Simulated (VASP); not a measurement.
# VRe (Cm) in VASP: single point with r2SCAN

Aim: the single point of VRe with r2SCAN.

Program: VASP 6.6.1. These are calculated values, not measurements. Logs are shortened: lines on timing, memory, paths and dates and some standing lists are left out, and cuts for length are marked.

### 1 The cell of the first run

The structure is monoclinic, space group Cm (No. 8). Conventional cell: a = 3.030 Å, b = 4.373 Å, c = 4.231 Å, α = 90.00°, β = 90.00°, γ = 90.00°. V (site symmetry m) has 1 Re at 1.51 Å within 2.0 Å. Within 2.0 Å of Re (site symmetry m) lie 1 V at 1.51 Å.

### 2 Single point, r2SCAN (shortest bond scaled by 0.58)

File POSCAR:

```
VRe
1.0
    1.5148466500     -2.1866679986      0.0000000000
    1.5148466500      2.1866679986      0.0000000000
    0.0000000000      0.0000000000      4.2305703037
V Re
1 1
Direct
    0.3950000000      0.3950000000      0.3950000000
    0.1050000000      0.1050000000      0.1050000000
```

File INCAR.step1:

```
SYSTEM = VRe
ALGO = Normal
EDIFF = 1E-4
ENCUT = 520
GGA = PE
ISMEAR = -1
LASPH = .TRUE.
LCHARG = .FALSE.
LREAL = .FALSE.
LWAVE = .TRUE.
NBANDS = 17
NELM = 100
PREC = Accurate
SIGMA = 0.05
```

File INCAR.step2:

```
SYSTEM = VRe
ALGO = Normal
EDIFF = 1E-7
ENCUT = 520
ISIF = 2
ISMEAR = -1
ISTART = 1
LASPH = .TRUE.
LCHARG = .FALSE.
LMIXTAU = .TRUE.
LREAL = .FALSE.
LWAVE = .FALSE.
METAGGA = R2SCAN
NBANDS = 17
NELM = 100
PREC = Accurate
SIGMA = 0.05
```

File KPOINTS:

```
k-points
0
G
  12 12 7
  0 0 0
```

Potentials or basis: VASP PAW PBE potentials, release 64 (V_sv, Re).

Started as:

```bash
$ cat potpaw_PBE.64/V_sv/POTCAR potpaw_PBE.64/Re/POTCAR > POTCAR
$ cp INCAR.step1 INCAR
$ mpirun -np 1 vasp_std > vasp.out
$ cp INCAR.step2 INCAR
$ mpirun -np 1 vasp_std > vasp.out
```

OUTCAR:

```text
SYSTEM = VRe
   EDIFF = 1E-7
   ENCUT = 520
   ISIF = 2
   ISMEAR = -1
   ISTART = 1
   LASPH = .TRUE.
   LREAL = .FALSE.
   METAGGA = R2SCAN
   NELM = 100
   PREC = Accurate

 ion  position               nearest neighbor table
   1  0.395  0.395  0.395-   2 1.51   2 2.48   2 2.59   2 2.59   2 3.13
   2  0.105  0.105  0.105-   1 1.51   1 2.48   1 2.59   1 2.59   1 3.13

 -----------------------------------------------------------------------------
|                                                                             |
|           W    W    AA    RRRRR   N    N  II  N    N   GGGG   !!!           |
|           W    W   A  A   R    R  NN   N  II  NN   N  G    G  !!!           |
|           W    W  A    A  R    R  N N  N  II  N N  N  G       !!!           |
|           W WW W  AAAAAA  RRRRR   N  N N  II  N  N N  G  GGG   !            |
|           WW  WW  A    A  R   R   N   NN  II  N   NN  G    G                |
|           W    W  A    A  R    R  N    N  II  N    N   GGGG   !!!           |
|                                                                             |
|     The distance between some ions is very small. Please check the          |
|     nearest-neighbor list in the OUTCAR file.                               |
|     I HOPE YOU KNOW WHAT YOU ARE DOING!                                     |
|                                                                             |
 -----------------------------------------------------------------------------

  LATTYP: Found a base centered orthorhombic cell.
 ALAT       =     3.0296933000
 B/A-ratio  =     1.4434913254
 C/A-ratio  =     1.3963691651

  Lattice vectors:

 A1 = (   1.5148466500,  -2.1866679986,   0.0000000000)
 A2 = (   1.5148466500,   2.1866679986,   0.0000000000)
 A3 = (   0.0000000000,   0.0000000000,   4.2305703037)

Analysis of symmetry for initial positions (statically):
=====================================================================
 Subroutine PRICEL returns:
 Original cell was already a primitive cell.

 Routine SETGRP: Setting up the symmetry group for a
 base centered orthorhombic supercell.

 Subroutine GETGRP returns: Found  2 space group operations
 (whereof  2 operations were pure point group operations)
 out of a pool of  8 trial point group operations.

The static configuration has the point symmetry C_1h.

Analysis of symmetry for dynamics (positions and initial velocities):
=====================================================================
 Subroutine PRICEL returns:
 Original cell was already a primitive cell.

 Routine SETGRP: Setting up the symmetry group for a
 base centered orthorhombic supercell.

 Subroutine GETGRP returns: Found  2 space group operations
 (whereof  2 operations were pure point group operations)
 out of a pool of  8 trial point group operations.

The dynamic configuration has the point symmetry C_1h.

 Subroutine INISYM returns: Found  2 space group operations
 (whereof  2 operations are pure point group operations),
 and found     1 'primitive' translations

----------------------------------------------------------------------------------------

                                     Primitive cell

  volume of cell :      28.0272

  direct lattice vectors                    reciprocal lattice vectors
     1.514846650 -2.186667999  0.000000000     0.330066413 -0.228658397  0.000000000
     1.514846650  2.186667999  0.000000000     0.330066413  0.228658397  0.000000000
     0.000000000  0.000000000  4.230570304     0.000000000  0.000000000  0.236374750

  length of vectors
     2.660127311  2.660127311  4.230570304     0.401532688  0.401532688  0.236374750

  position of ions in fractional coordinates (direct lattice)
     0.395000000  0.395000000  0.395000000
     0.105000000  0.105000000  0.105000000

  ion indices of the primitive-cell ions
   primitive index   ion index
                 1           1
                 2           2

----------------------------------------------------------------------------------------

 KPOINTS: k-points

Automatic generation of k-mesh.
 Grid dimensions read from file:
 generate k-points for:   12   12    7

 Generating k-lattice:

  Cartesian coordinates                     Fractional coordinates (reciprocal lattice)
     0.027505534 -0.019054866  0.000000000     0.083333333 -0.000000000  0.000000000
     0.027505534  0.019054866  0.000000000    -0.000000000  0.083333333  0.000000000
     0.000000000  0.000000000  0.033767821     0.000000000  0.000000000  0.142857143

  Length of vectors
     0.033461057  0.033461057  0.033767821

  Shift w.r.t. Gamma in fractional coordinates (k-lattice)
     0.000000000  0.000000000  0.000000000

 Subroutine IBZKPT returns following result:
 ===========================================

 Found    277 irreducible k-points:

 Following reciprocal coordinates:
            Coordinates               Weight
  0.000000  0.000000  0.000000      1.000000
  0.083333  0.000000  0.000000      4.000000
  0.166667  0.000000  0.000000      4.000000
  0.250000  0.000000  0.000000      4.000000
  0.333333  0.000000  0.000000      4.000000
  0.416667  0.000000  0.000000      4.000000
[... 16 lines left out ...]
  0.500000  0.166667  0.000000      4.000000
 -0.416667  0.166667  0.000000      4.000000
 [... further k-points ...]
   k-points           NKPTS =    277   k-points in BZ     NKDIM =    277   number of bands    NBANDS=     17
   number of dos      NEDOS =    301   number of ions     NIONS =      2
   total plane-waves  NPLWV =  12800
   dimension x,y,z NGX =    20 NGY =   20 NGZ =   32
   dimension x,y,z NGXF=    40 NGYF=   40 NGZF=   64
   ions per type =               1   1
   NGX,Y,Z   is equivalent  to a cutoff of  12.50, 12.50, 12.57 a.u.
   NGXF,Y,Z  is equivalent  to a cutoff of  25.00, 25.00, 25.15 a.u.
 SYSTEM =  VRe
   PREC   = accura    normal or accurate (medium, high low for compatibility)
   ISTART =      1    job   : 0-new  1-cont  2-samecut
   ICHARG =      0    charge: 1-file 2-atom 10-const
   ISPIN  =      1    spin polarized calculation?
   LNONCOLLINEAR =      F non collinear calculations
   LSORBIT =      F    spin-orbit coupling
   LASPH  =      T    aspherical Exc in radial PAW
   ENCUT  =  520.0 eV  38.22 Ry    6.18 a.u.   4.95  4.95  7.87*2*pi/ulx,y,z
   NELM   =    100;   NELMIN=  2; NELMDL=  0     # of ELM steps
   EDIFF  = 0.1E-06   stopping-criterion for ELM
   LREAL  =      F    real-space projection
   EDIFFG = 0.1E-05   stopping-criterion for IOM
   NSW    =      0    number of steps for IOM
   IBRION =     -1    ionic relax: 0-MD 1-quasi-New 2-CG
   NFREE  =      0    steps in history (QN), initial steepest desc. (CG)
   ISIF   =      2    stress and relaxation
   ISYM   =      2    0-nonsym 1-usesym 2-fastsym
   POTIM  = 0.5000    time-step for ionic-motion
   TEBEG  =    0.0;   TEEND  =   0.0 temperature during run
   PSTRESS=    0.0 pullay stress
   NELECT =      20.0000    total number of electrons
   NUPDOWN=      -1.0000    fix difference up-down
   EMIN   =  10.00;   EMAX   =-10.00  energy-range for DOS
   EFERMI =   0.00;   METHOD = LEGACY
   ISMEAR =    -1;   SIGMA  =   0.05  broadening in eV -4-tet -1-fermi 0-gaus
   EFERMI_NEDOS =   21; number of points for ismear=-14 and -15
   IALGO  =     38    algorithm
   IMIX   =      4    mixing-type and parameters
     AMIX     =   0.40;   BMIX     =  1.00
     AMIX_MAG =   1.60;   BMIX_MAG =  1.00
  volume/ion in A,a.u.               =      14.01        94.57
  Fermi-wavevector in a.u.,A,eV,Ry     =   1.462934  2.764544 29.118854  2.140175
  Thomas-Fermi vector in A             =   2.579088
   LORBIT       =      0    0 simple, 1 ext, 2 COOP (PROOUT), +10 PAW based schemes
   METAGGA = R2SCAN    functional components
   LHFCALC =     F    Hartree Fock is set to
   AEXX    =    0.0000 exact exchange contribution
   IVDW    =     0    specifies the selected vdW correction
   LEPSILON=     F    determine dielectric tensor
   LRPA    =     F    only Hartree local field effects (RPA)
 non-spin polarized calculation
  energy-cutoff  :      520.00
  volume of cell :       28.03
 maximum number of plane-waves:       767
   NGX =  9   NGY =  9   NGZ = 15

 number of electron      20.0000001 magnetization

 Free energy of the ion-electron system (eV)
  ---------------------------------------------------
  ext. energy  EPLUGINS =         0.00000000
  ---------------------------------------------------
  free energy    TOTEN  =       -52.38560627 eV

  energy without entropy =      -52.37250012  energy(sigma->0) =      -52.37905319

 E-fermi :   9.5836     XC(G=0): -13.8511

 val. band max:        9.5803096370   @ k =   0.2500   0.0000   0.1429
 cond. band min:       9.5898983237   @ k =  -0.4167  -0.4167   0.2857
 fundamental gap:      0.0095886868
 Fermi energy:         9.5835710882

 k-point     1 :       0.0000    0.0000    0.0000
  band No.  band energies     occupation
      1     -56.7323      2.00000
      2     -30.4625      2.00000
      3     -30.2752      2.00000
      4     -30.1825      2.00000
      5      -0.8648      2.00000
      6       2.0968      2.00000
[... 9 lines left out ...]
     16      17.0974      0.00000
     17      19.5086      0.00000

 k-point     2 :       0.0833    0.0000    0.0000
  band No.  band energies     occupation
      1     -56.7293      2.00000
      2     -30.4641      2.00000
      3     -30.2826      2.00000
      4     -30.1991      2.00000
      5      -0.6186      2.00000
      6       2.2377      2.00000
[... 9 lines left out ...]
     16      17.1463      0.00000
     17      19.7761      0.00000

 k-point     3 :       0.1667    0.0000    0.0000
  band No.  band energies     occupation
      1     -56.7212      2.00000
      2     -30.4747      2.00000
      3     -30.3226      2.00000
      4     -30.2174      2.00000
      5       0.0194      2.00000
      6       2.4899      2.00000
[... 9 lines left out ...]
     16      17.4691      0.00000
     17      20.2598      0.00000

 k-point     4 :       0.2500    0.0000    0.0000
  band No.  band energies     occupation
      1     -56.7103      2.00000
      2     -30.5199      2.00000
      3     -30.3758      2.00000
      4     -30.2134      2.00000
      5       0.7023      2.00000
      6       2.6732      2.00000
[... 9 lines left out ...]
     16      17.8917      0.00000
     17      20.5347      0.00000

 k-point     5 :       0.3333    0.0000    0.0000
  band No.  band energies     occupation
      1     -56.6996      2.00000
      2     -30.6030      2.00000
      3     -30.3975      2.00000
      4     -30.2022      2.00000
      5       0.9810      2.00000
      6       2.8327      2.00000
[... 9 lines left out ...]
     16      17.9928      0.00000
     17      20.5055      0.00000

 k-point     6 :       0.4167    0.0000    0.0000
  band No.  band energies     occupation
      1     -56.6920      2.00000
      2     -30.6747      2.00000
      3     -30.4035      2.00000
      4     -30.1927      2.00000
      5       0.9478      2.00000
      6       2.7732      2.00000
[... 9 lines left out ...]
     16      17.9248      0.00000
     17      20.3799      0.00000
[... 281 lines left out ...]
 k-point    21 :       0.3333    0.1667    0.0000
  band No.  band energies     occupation
      1     -56.6892      2.00000
      2     -30.5933      2.00000
      3     -30.4243      2.00000
      4     -30.2805      2.00000
      5       2.0905      2.00000
      6       3.1451      2.00000
[... 9 lines left out ...]
     16      18.4500      0.00000
     17      20.8060      0.00000

 k-point    22 :       0.4167    0.1667    0.0000
  band No.  band energies     occupation
      1     -56.6834      2.00000
      2     -30.6763      2.00000
      3     -30.4208      2.00000
      4     -30.2776      2.00000
      5       2.0553      2.00000
      6       3.0155      2.00000
[... 9 lines left out ...]
     16      18.3210      0.00000
     17      20.8532      0.00000

 k-point    23 :       0.5000    0.1667    0.0000
  band No.  band energies     occupation
      1     -56.6825      2.00000
      2     -30.7115      2.00000
      3     -30.4167      2.00000
      4     -30.2795      2.00000
      5       2.1172      2.00000
      6       2.8968      2.00000
[... 9 lines left out ...]
     16      18.5853      0.00000
     17      20.3803      0.00000

 k-point    24 :      -0.4167    0.1667    0.0000
  band No.  band energies     occupation
      1     -56.6867      2.00000
      2     -30.6910      2.00000
      3     -30.4116      2.00000
      4     -30.2866      2.00000
      5       2.2507      2.00000
      6       2.8447      2.00000
[... 9 lines left out ...]
     16      18.4238      0.00000
     17      21.2750      0.00000

 [... further k-points ...]

------------------------ aborting loop because EDIFF is reached ----------------------------------------

  FORCE on cell =-STRESS in cart. coord.  units (eV):
  Direction    XX          YY          ZZ          XY          YZ          ZX
  --------------------------------------------------------------------------------------
  -------------------------------------------------------------------------------------
  Total       41.2071969     15.4977427     59.6966272      0.0000000      0.0000000     38.8628062
  in kB     2355.6090986    885.9283434   3412.5572393      0.0000000      0.0000000   2221.5920196
  external PRESSURE =    2218.0315605 kB  Pullay stress =       0.0000000 kB

 VOLUME and BASIS-vectors are now :
 -----------------------------------------------------------------------------
  energy-cutoff  :      520.00
  volume of cell :       28.03
      direct lattice vectors                 reciprocal lattice vectors
     1.514846650 -2.186667999  0.000000000     0.330066413 -0.228658397  0.000000000
     1.514846650  2.186667999  0.000000000     0.330066413  0.228658397  0.000000000
     0.000000000  0.000000000  4.230570304     0.000000000  0.000000000  0.236374750

 POSITION                                       TOTAL-FORCE (eV/Angst)
 -----------------------------------------------------------------------------------
      1.19673      0.00000      1.67108        32.192260      0.000000     50.204224
      0.31812      0.00000      0.44421       -32.192260      0.000000    -50.204224
 -----------------------------------------------------------------------------------
    total drift:                               -0.004377      0.000000     -0.002610

  FREE ENERGIE OF THE ION-ELECTRON SYSTEM (eV)
  ---------------------------------------------------
  free  energy   TOTEN  =       -52.3856062684 eV

  energy  without entropy=      -52.3725001206  energy(sigma->0) =      -52.37905319
```

Wall time 9.7 min (1 thread of Intel Xeon Platinum 8259CL at 2.50GHz (Skylake/Cascade Lake), shared host); peak memory 0.26 GiB.

What came out:

| Property | Result |
| --- | --- |
| Free energy | -52.3856 eV |
| Pressure | 221.8 GPa |
| Largest force | 59.639 eV/Å |
| Band gap on the k mesh | zero (bands 10 and 11 overlap by 2.28 eV) |

Forces on the atoms (eV/Å):
```
V    32.192   0.000  50.204
Re  -32.192   0.000 -50.204
```

Caveat: the cell differs from its parent crystal (shortest bond scaled by 0.58); atoms lie so close that the PAW spheres overlap strongly, which falsifies energies and pressures; the stress differs along the axes, from 89 to 341 GPa; the PAW data sets were made with another functional, which shifts forces and pressure a little; spin-orbit coupling is left out, which moves the levels of the heavy elements.
